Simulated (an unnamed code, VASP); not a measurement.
# CdAg in VASP and in the unnamed code

```
CELL_PARAMETERS angstrom
3.38110 0.00000 0.00000
0.00000 3.38110 0.00000
0.00000 0.00000 3.23010
ATOMIC_POSITIONS crystal
Cd 0.50000 0.50000 0.50000
Ag 0.00000 0.00000 0.00000
```

Change from the starting cell: z stretched by -3 % at fixed volume.

Alike in both runs: task single point; functional PBE; k mesh 10 × 10 × 10; occupations fermi-dirac, width 0.03 eV; no spin polarisation.

```csv
,VASP,unnamed code
version,VASP 6.6.1,unnamed code
potentials or method,"VASP PAW PBE potentials, release 64 (Cd, Ag), cutoff 520 eV","all-electron LAPW, scalar-relativistic"
```

VASP gave:

* pressure (GPa): 4.6
* largest component of the traceless stress (GPa): 0.30

What did the unnamed code give for the same quantities?

Pressure (GPa): 4.3; largest component of the traceless stress (GPa): 0.30.

The unnamed code ran all-electron here, so the differences hold the error of VASP's frozen core and of both bases.
